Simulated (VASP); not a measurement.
# Lattice of MnCO3 (Rhodochrosite) across functionals and dispersion corrections, part 2 of 4

Which functional gives the lattice of MnCO3 (Rhodochrosite) as experiment finds it, and is a dearer one worth its cost? The start is a cell from a database of measured crystal structures.

VASP 6.6.1, plane waves and PAW; the level of theory is named at each step.

Still holding for the runs below: The magnetic state follows from one typed start and may not be the lowest. The valence top and the conduction bottom belong to opposite spins.

So far. Step 2 (Relaxation with LDA): It ends with a largest force of 0.001 eV/Å and a pressure of -0.03 GPa. The volume lies -6.4 % from that of the database's start, which holds the thermal and zero-point expansion of its experiment. LDA is known to overbind. The conventional cell has a = 4.713 and c = 15.014 Å.

**3. Relaxation with PBEsol**

This step: PBEsol, spin-polarised from a ferromagnetic start; plane waves and PAW (Mn_pv, C, O) (VASP 6.6.1).

PBEsol restores the gradient expansion of exchange and is tuned for the cells of solids.

INCAR reads:

```
SYSTEM = MnCO3
PREC = Accurate
ENCUT = 560
EDIFF = 1E-06
NELM = 100
ISMEAR = -1
SIGMA = 0.05
LREAL = .FALSE.
ALGO = Normal
GGA = PS
NBANDS = 55
ISPIN = 2
MAGMOM = 4 4 0 0 0 0 0 0 0 0
LASPH = .TRUE.
LMAXMIX = 4
LORBIT = 11
LWAVE = .FALSE.
LCHARG = .FALSE.
KPAR = 8
IBRION = 2
NSW = 60
ISIF = 3
EDIFFG = -0.01
```

POSCAR reads:

```
MnCO3
1.0
    2.3865000000      4.1335392522      0.0000000000
   -2.3865000000      4.1335392522      0.0000000000
    0.0000000000     -2.7556928348      5.2140000000
Mn C O
2 2 6
Direct
    0.0000000000      0.0000000000      0.0000000000
    0.5000000000      0.5000000000      0.5000000000
    0.2500000000      0.2500000000      0.7500000000
    0.7500000000      0.7500000000      0.2500000000
    0.5195000000      0.9805000000      0.7500000000
    0.2500000000      0.5195000000      0.7500000000
    0.9805000000      0.2500000000      0.7500000000
    0.4805000000      0.0195000000      0.2500000000
    0.7500000000      0.4805000000      0.2500000000
    0.0195000000      0.7500000000      0.2500000000
```

KPOINTS reads:

```
Automatic mesh
0
Gamma
6 6 6
0 0 0
```

The projector-augmented-wave data sets are Mn_pv, C and O (PBE family, release 64).

Started as:

```console
$ mpirun -np 8 vasp_std
```

Log:

```text
[banner, memory and clock lines left out]
running    8 mpi-ranks, on    1 nodes
 distrk:  each k-point on    1 cores,    8 groups
 distr:  one band on    1 cores,    1 groups

 POSCAR found type information on POSCAR MnC O
 POSCAR found :  3 types and      10 ions
 [... a notice as in an earlier step ...]

 [... a notice as in an earlier step ...]

 LDA part: xc-table for (Slater+PW92), standard interpolation
 POSCAR, INCAR and KPOINTS ok, starting setup
 FFT: planning ... GRIDC
 FFT: planning ... GRID_SOFT
 FFT: planning ... GRID
 WAVECAR not read
 entering main loop
       N       E                     dE             d eps       ncg     rms          rms(c)
DAV:   1     0.808276534898E+03    0.80828E+03   -0.37948E+04  7200   0.147E+03
DAV:   2    -0.797511951324E+01   -0.81625E+03   -0.75433E+03  7139   0.427E+02
DAV:   3    -0.895172328042E+02   -0.81542E+02   -0.79285E+02  8154   0.148E+02
DAV:   4    -0.914075491446E+02   -0.18903E+01   -0.18692E+01  8296   0.230E+01
DAV:   5    -0.914384555846E+02   -0.30906E-01   -0.30863E-01  9113   0.288E+00    0.231E+01
DAV:   6    -0.843200923801E+02    0.71184E+01   -0.27373E+01  9369   0.359E+01    0.221E+01
DAV:   7    -0.841319123548E+02    0.18818E+00   -0.40554E+00  7883   0.158E+01    0.133E+01
DAV:   8    -0.841094728195E+02    0.22440E-01   -0.33130E-01  8513   0.346E+00    0.705E+00
DAV:   9    -0.840708986924E+02    0.38574E-01   -0.98002E-02  8096   0.189E+00    0.986E-01
DAV:  10    -0.840745219703E+02   -0.36233E-02   -0.18282E-02  7923   0.903E-01    0.347E-01
DAV:  11    -0.840752386828E+02   -0.71671E-03   -0.20370E-03  8122   0.255E-01    0.132E-01
DAV:  12    -0.840754018691E+02   -0.16319E-03   -0.16752E-04  8242   0.737E-02    0.397E-02
DAV:  13    -0.840754549224E+02   -0.53053E-04   -0.27492E-05  8020   0.288E-02    0.226E-02
DAV:  14    -0.840754629735E+02   -0.80511E-05   -0.62877E-06  8005   0.132E-02    0.101E-02
DAV:  15    -0.840754647781E+02   -0.18046E-05   -0.21790E-06  6692   0.648E-03    0.343E-03
DAV:  16    -0.840754649135E+02   -0.13544E-06   -0.19152E-07  4996   0.249E-03
   1 F= -.84075465E+02 E0= -.84075465E+02  d E =-.840755E+02  mag=    10.0000
 curvature:   0.00 expect dE= 0.000E+00 dE for cont linesearch  0.000E+00
 trial: gam= 0.00000 g(F)=  0.144E+00 g(S)=  0.260E-01 ort = 0.000E+00 (trialstep = 0.100E+01)
 search vector abs. value=  0.170E+00
 bond charge predicted
       N       E                     dE             d eps       ncg     rms          rms(c)
DAV:   1    -0.839166527453E+02    0.15881E+00   -0.39577E+01  7096   0.290E+01    0.301E+00
DAV:   2    -0.839470367133E+02   -0.30384E-01   -0.14478E+00  8624   0.705E+00    0.239E+00
DAV:   3    -0.839316738162E+02    0.15363E-01   -0.44086E-02  8288   0.129E+00    0.100E+00
DAV:   4    -0.839233998327E+02    0.82740E-02   -0.16654E-02  9193   0.757E-01    0.489E-01
DAV:   5    -0.839212892190E+02    0.21106E-02   -0.31556E-03  8555   0.326E-01    0.193E-01
DAV:   6    -0.839211373932E+02    0.15183E-03   -0.42707E-04  8370   0.110E-01    0.666E-02
DAV:   7    -0.839211335247E+02    0.38685E-05   -0.52530E-05  8369   0.434E-02    0.376E-02
DAV:   8    -0.839211364902E+02   -0.29655E-05   -0.12616E-05  8084   0.223E-02    0.117E-02
DAV:   9    -0.839211362412E+02    0.24890E-06   -0.13948E-06  6014   0.637E-03
   2 F= -.83921136E+02 E0= -.83921136E+02  d E =0.154329E+00  mag=    10.0000
[... from here on, the cycles between the ionic steps are left out ...]
   3 F= -.84096347E+02 E0= -.84096347E+02  d E =-.208819E-01  mag=    10.0000
   4 F= -.84108515E+02 E0= -.84108515E+02  d E =-.121681E-01  mag=    10.0000
   5 F= -.84109087E+02 E0= -.84109087E+02  d E =-.127404E-01  mag=    10.0000
   6 F= -.84109086E+02 E0= -.84109086E+02  d E =-.127391E-01  mag=    10.0000
   7 F= -.84109278E+02 E0= -.84109278E+02  d E =-.191677E-03  mag=    10.0000
   8 F= -.84109316E+02 E0= -.84109316E+02  d E =-.229905E-03  mag=    10.0000
   9 F= -.84109373E+02 E0= -.84109373E+02  d E =-.571531E-04  mag=    10.0000
  10 F= -.84109519E+02 E0= -.84109519E+02  d E =-.202735E-03  mag=    10.0000
  11 F= -.84109693E+02 E0= -.84109693E+02  d E =-.377291E-03  mag=    10.0000
  12 F= -.84109577E+02 E0= -.84109577E+02  d E =-.261465E-03  mag=    10.0000
 curvature:   5.62 expect dE= 0.314E-02 dE for cont linesearch  0.443E-03
 ZBRENT: bracketing found
 ZBRENT: interpolating
 opt :   0.6616  next Energy=   -84.109727 (dE=-0.411E-03)
 bond charge predicted
       N       E                     dE             d eps       ncg     rms          rms(c)
DAV:   1    -0.841110399820E+02   -0.14629E-02   -0.10759E-01  7040   0.166E+00    0.285E-01
DAV:   2    -0.841101135341E+02    0.92645E-03   -0.17734E-03  8480   0.267E-01    0.176E-01
DAV:   3    -0.841097862970E+02    0.32724E-03   -0.30070E-04  8613   0.115E-01    0.109E-01
DAV:   4    -0.841097245210E+02    0.61776E-04   -0.69115E-05  8931   0.470E-02    0.233E-02
DAV:   5    -0.841097227506E+02    0.17704E-05   -0.73827E-06  8001   0.153E-02    0.138E-02
DAV:   6    -0.841097229930E+02   -0.24248E-06   -0.97592E-07  5849   0.597E-03
  13 F= -.84109723E+02 E0= -.84109723E+02  d E =-.407139E-03  mag=    10.0000
 curvature:  -0.43 expect dE=-0.308E-04 dE for cont linesearch -0.120E-06
 trial: gam= 0.02329 g(F)=  0.202E-04 g(S)=  0.510E-04 ort =-0.428E-04 (trialstep = 0.170E+00)
 search vector abs. value=  0.728E-04
 reached required accuracy - stopping structural energy minimisation
```

Wall time 4.7 min (8 MPI ranks of Intel Xeon 6975P-C (Granite Rapids), shared host); peak memory 4.3 GiB.

Parts of OUTCAR (step 3):

```text
 Found     32 irreducible k-points:

   NELECT =      70.0000    total number of electrons

 E-fermi :   5.6384

 spin component 1
 k-point     1 :       0.0000    0.0000    0.0000
  band No.  band energies     occupation
    ...
     36       3.0726      1.00000
     37       3.8351      1.00000
     38       3.8351      1.00000
     39       4.8547      1.00000
     40       4.8547      1.00000
     41       7.5140      0.00000
     42       7.6567      0.00000
     43       8.0075      0.00000
     44      12.0215      0.00000
     45      13.8079      0.00000
    ...

 k-point     2 :       0.1667    0.0000    0.0000
  band No.  band energies     occupation
    ...
     36       3.1067      1.00000
     37       3.8362      1.00000
     38       3.8986      1.00000
     39       4.7439      1.00000
     40       4.7682      1.00000
     41       7.7736      0.00000
     42       7.9946      0.00000
     43       8.1240      0.00000
     44      12.3956      0.00000
     45      13.0425      0.00000
    ...

 k-point     3 :       0.3333   -0.0000    0.0000
  band No.  band energies     occupation
    ...
     36       3.0581      1.00000
     37       3.9949      1.00000
     38       4.0996      1.00000
     39       4.5351      1.00000
     40       4.5975      1.00000
     41       8.0438      0.00000
     42       8.1378      0.00000
     43       9.1870      0.00000
     44      11.7402      0.00000
     45      12.5931      0.00000
    ...

 k-point     4 :       0.5000   -0.0000    0.0000
  band No.  band energies     occupation
    ...
     36       3.0545      1.00000
     37       4.2934      1.00000
     38       4.2934      1.00000
     39       4.3436      1.00000
     40       4.3436      1.00000
     41       8.1819      0.00000
     42       8.1819      0.00000
     43      10.4115      0.00000
     44      10.4115      0.00000
     45      12.5298      0.00000
    ...

  Total       -0.0521320     -0.0521320     -0.0716406      0.0000000      0.0000000      0.0000000
  in kB       -0.8268294     -0.8268294     -1.1362415      0.0000000      0.0000000      0.0000000
  external PRESSURE =      -0.9299667 kB  Pullay stress =       0.0000000 kB

  energy-cutoff  :      560.00
  volume of cell :      101.02
      direct lattice vectors                 reciprocal lattice vectors
     2.381538879  4.124946338  0.000000000     0.209948284  0.121213698  0.064831427
    -2.381538879  4.124946338  0.000000000    -0.209948284  0.121213698  0.064831427
     0.000000000 -2.749964225  5.141539383     0.000000000 -0.000000000  0.194494280

 POSITION                                       TOTAL-FORCE (eV/Angst)
 -----------------------------------------------------------------------------------
      0.00000      0.00000      0.00000        -0.000000     -0.000000      0.000000
      0.00000      2.74996      2.57077        -0.000000      0.000000      0.000000
      0.00000     -0.00000      3.85615        -0.000000      0.000000      0.000000
      0.00000      5.49993      1.28538        -0.000000     -0.000000     -0.000000
     -1.08617      4.12495      3.85615         0.008354      0.000000     -0.000000
     -0.64769      1.12183      3.85615        -0.004177      0.007235      0.000000
      1.73385      3.00312      3.85615        -0.004177     -0.007235     -0.000000
      1.08617      1.37498      1.28538        -0.008354      0.000000      0.000000
      0.64769      4.37810      1.28538         0.004177     -0.007235     -0.000000
     -1.73385      2.49681      1.28538         0.004177      0.007235      0.000000
 -----------------------------------------------------------------------------------
    total drift:                               -0.000000      0.000000      0.000000

  FREE ENERGIE OF THE ION-ELECTRON SYSTEM (eV)
  ---------------------------------------------------
  free  energy   TOTEN  =       -84.1097229930 eV

  energy  without entropy=      -84.1097229763  energy(sigma->0) =      -84.10972298

 total charge
# of ion       s       p       d       tot
------------------------------------------
    1        0.186   6.169   4.937  11.292
    2        0.186   6.169   4.937  11.292
    3        0.845   1.697   0.000   2.542
    4        0.845   1.697   0.000   2.542
    5        1.557   3.584   0.000   5.141
    6        1.557   3.584   0.000   5.141
    7        1.557   3.584   0.000   5.141
    8        1.557   3.584   0.000   5.141
    9        1.557   3.584   0.000   5.141
   10        1.557   3.584   0.000   5.141
--------------------------------------------------
tot         11.402  37.238   9.874  58.514

 magnetization (x)
# of ion       s       p       d       tot
------------------------------------------
    1        0.023   0.023   4.457   4.503
    2        0.023   0.023   4.457   4.503
    3        0.005   0.034   0.000   0.039
    4        0.005   0.034   0.000   0.039
    5        0.009   0.049   0.000   0.058
    6        0.009   0.049   0.000   0.058
    7        0.009   0.049   0.000   0.058
    8        0.009   0.049   0.000   0.058
    9        0.009   0.049   0.000   0.058
   10        0.009   0.049   0.000   0.058
--------------------------------------------------
tot          0.111   0.409   8.914   9.434

[... 9 parts as in an earlier step ...]

[... 9 further parts left out ...]
```

CONTCAR:

```
MnCO3
   1.00000000000000
     2.3815388786053480    4.1249463378823448    0.0000000000000000
    -2.3815388786053480    4.1249463378823448    0.0000000000000000
     0.0000000000000000   -2.7499642252548968    5.1415393825626685
  Mn              C               O
     2     2     6
Direct
     0.0000000000000000    0.0000000000000000    0.0000000000000000
     0.5000000000000000    0.5000000000000000    0.5000000000000000
     0.2500000000000000    0.2500000000000000    0.7500000000000000
     0.7500000000000000    0.7500000000000000    0.2500000000000000
     0.5219613880757951    0.9780386119242049    0.7500000000000000
     0.2499999999999996    0.5219613880757946    0.7500000000000000
     0.9780386119242054    0.2500000000000004    0.7500000000000000
     0.4780386119242047    0.0219613880757953    0.2500000000000000
     0.7500000000000004    0.4780386119242051    0.2500000000000000
     0.0219613880757949    0.7499999999999996    0.2500000000000000
```

The PAW data sets were made with PBE, which is usual practice but a small mismatch for other functionals.

Step by step:

```csv
step,energy less that of the first step (eV),largest force (eV/Å),pressure (GPa),volume (Å³)
1,0.0000,0.7051,0.42,102.87
2,0.1543,1.7794,-8.41,103.27
3,-0.0209,0.0119,-1.98,102.97
4,-0.0331,0.0126,-0.47,101.41
5,-0.0336,0.0199,-0.01,100.99
6,-0.0336,0.0192,-0.06,101.03
7,-0.0338,0.0184,0.07,101.00
8,-0.0339,0.0452,0.18,100.99
9,-0.0339,0.0425,0.15,100.99
10,-0.0341,0.0344,0.10,101.00
11,-0.0342,0.0185,-0.03,101.01
12,-0.0341,0.0131,-0.26,101.04
13,-0.0343,0.0084,-0.09,101.02
```

```csv
"conventional cell, symmetrised",before,after,change
a (Å),4.773,4.763,-0.2 %
b (Å),4.773,4.763,-0.2 %
c (Å),15.642,15.425,-1.4 %
volume (Å³/atom),10.29,10.10,-1.8 %
```

The atoms that moved most (Å, as changes of fractional coordinates times the final cell):

```csv
atom,dx,dy,dz,length
O5,0.012,0.000,0.000,0.012
O8,-0.012,0.000,0.000,0.012
O7,-0.006,-0.010,0.000,0.012
O6,-0.006,0.010,0.000,0.012
O9,0.006,-0.010,0.000,0.012
O10,0.006,0.010,0.000,0.012
```

Final coordinates:

```cif
data_structure
_symmetry_space_group_name_H-M 'P 1'
_symmetry_Int_Tables_number 1
_cell_length_a 4.7631
_cell_length_b 4.7631
_cell_length_c 5.8308
_cell_angle_alpha 114.107
_cell_angle_beta 114.107
_cell_angle_gamma 60.000
_cell_volume 101.02
loop_
_atom_site_label
_atom_site_type_symbol
_atom_site_fract_x
_atom_site_fract_y
_atom_site_fract_z
_atom_site_occupancy
Mn1 Mn 0.00000 0.00000 0.00000 1
Mn2 Mn 0.50000 0.50000 0.50000 1
C3 C 0.25000 0.25000 0.75000 1
C4 C 0.75000 0.75000 0.25000 1
O5 O 0.52196 0.97804 0.75000 1
O6 O 0.25000 0.52196 0.75000 1
O7 O 0.97804 0.25000 0.75000 1
O8 O 0.47804 0.02196 0.25000 1
O9 O 0.75000 0.47804 0.25000 1
O10 O 0.02196 0.75000 0.25000 1
```

This step gave:

```yaml
free_energy_toten: -84.1097 eV
fermi_energy: 5.638 eV
pressure: -0.09300 GPa
least_direct_gap_on_the_k_mesh_within_one_spin: 2.461 eV
scf_cycles_over_all_ionic_steps: 94
gap_on_the_k_mesh: 1.602 eV
```

Spin moment in the PAW sphere by atom:

```csv
atom,spin moment in the PAW sphere (μB)
Mn1,4.50
Mn2,4.50
C3,0.04
C4,0.04
O5,0.06
O6,0.06
O7,0.06
O8,0.06
O9,0.06
O10,0.06
```

It ends at 10.10 Å³/atom, -1.8 % from the start, with -0.09 GPa left. The conventional cell has a = 4.763 and c = 15.425 Å.

(Continued in part 3 of 4.)

[Lines on the potential files, build, host, timing and source positions are cut from VASP's logs without a mark.]

[Logs are printed without paths, hosts, clocks, repeated set-up lines and the standing remarks that a program may print on its own settings, such as how far it seeks lower states.]

[Hosts, paths, dates, database ids (printed as entryN), source tags and the programs' standing remarks are cut or masked in the printed files.]

[A measured line is paired with the nearest computed mode of its activity, which favours agreement.]

[In band tables of VASP the shares of atoms and orbitals are scaled to a sum of 1 inside the atoms' spheres.]
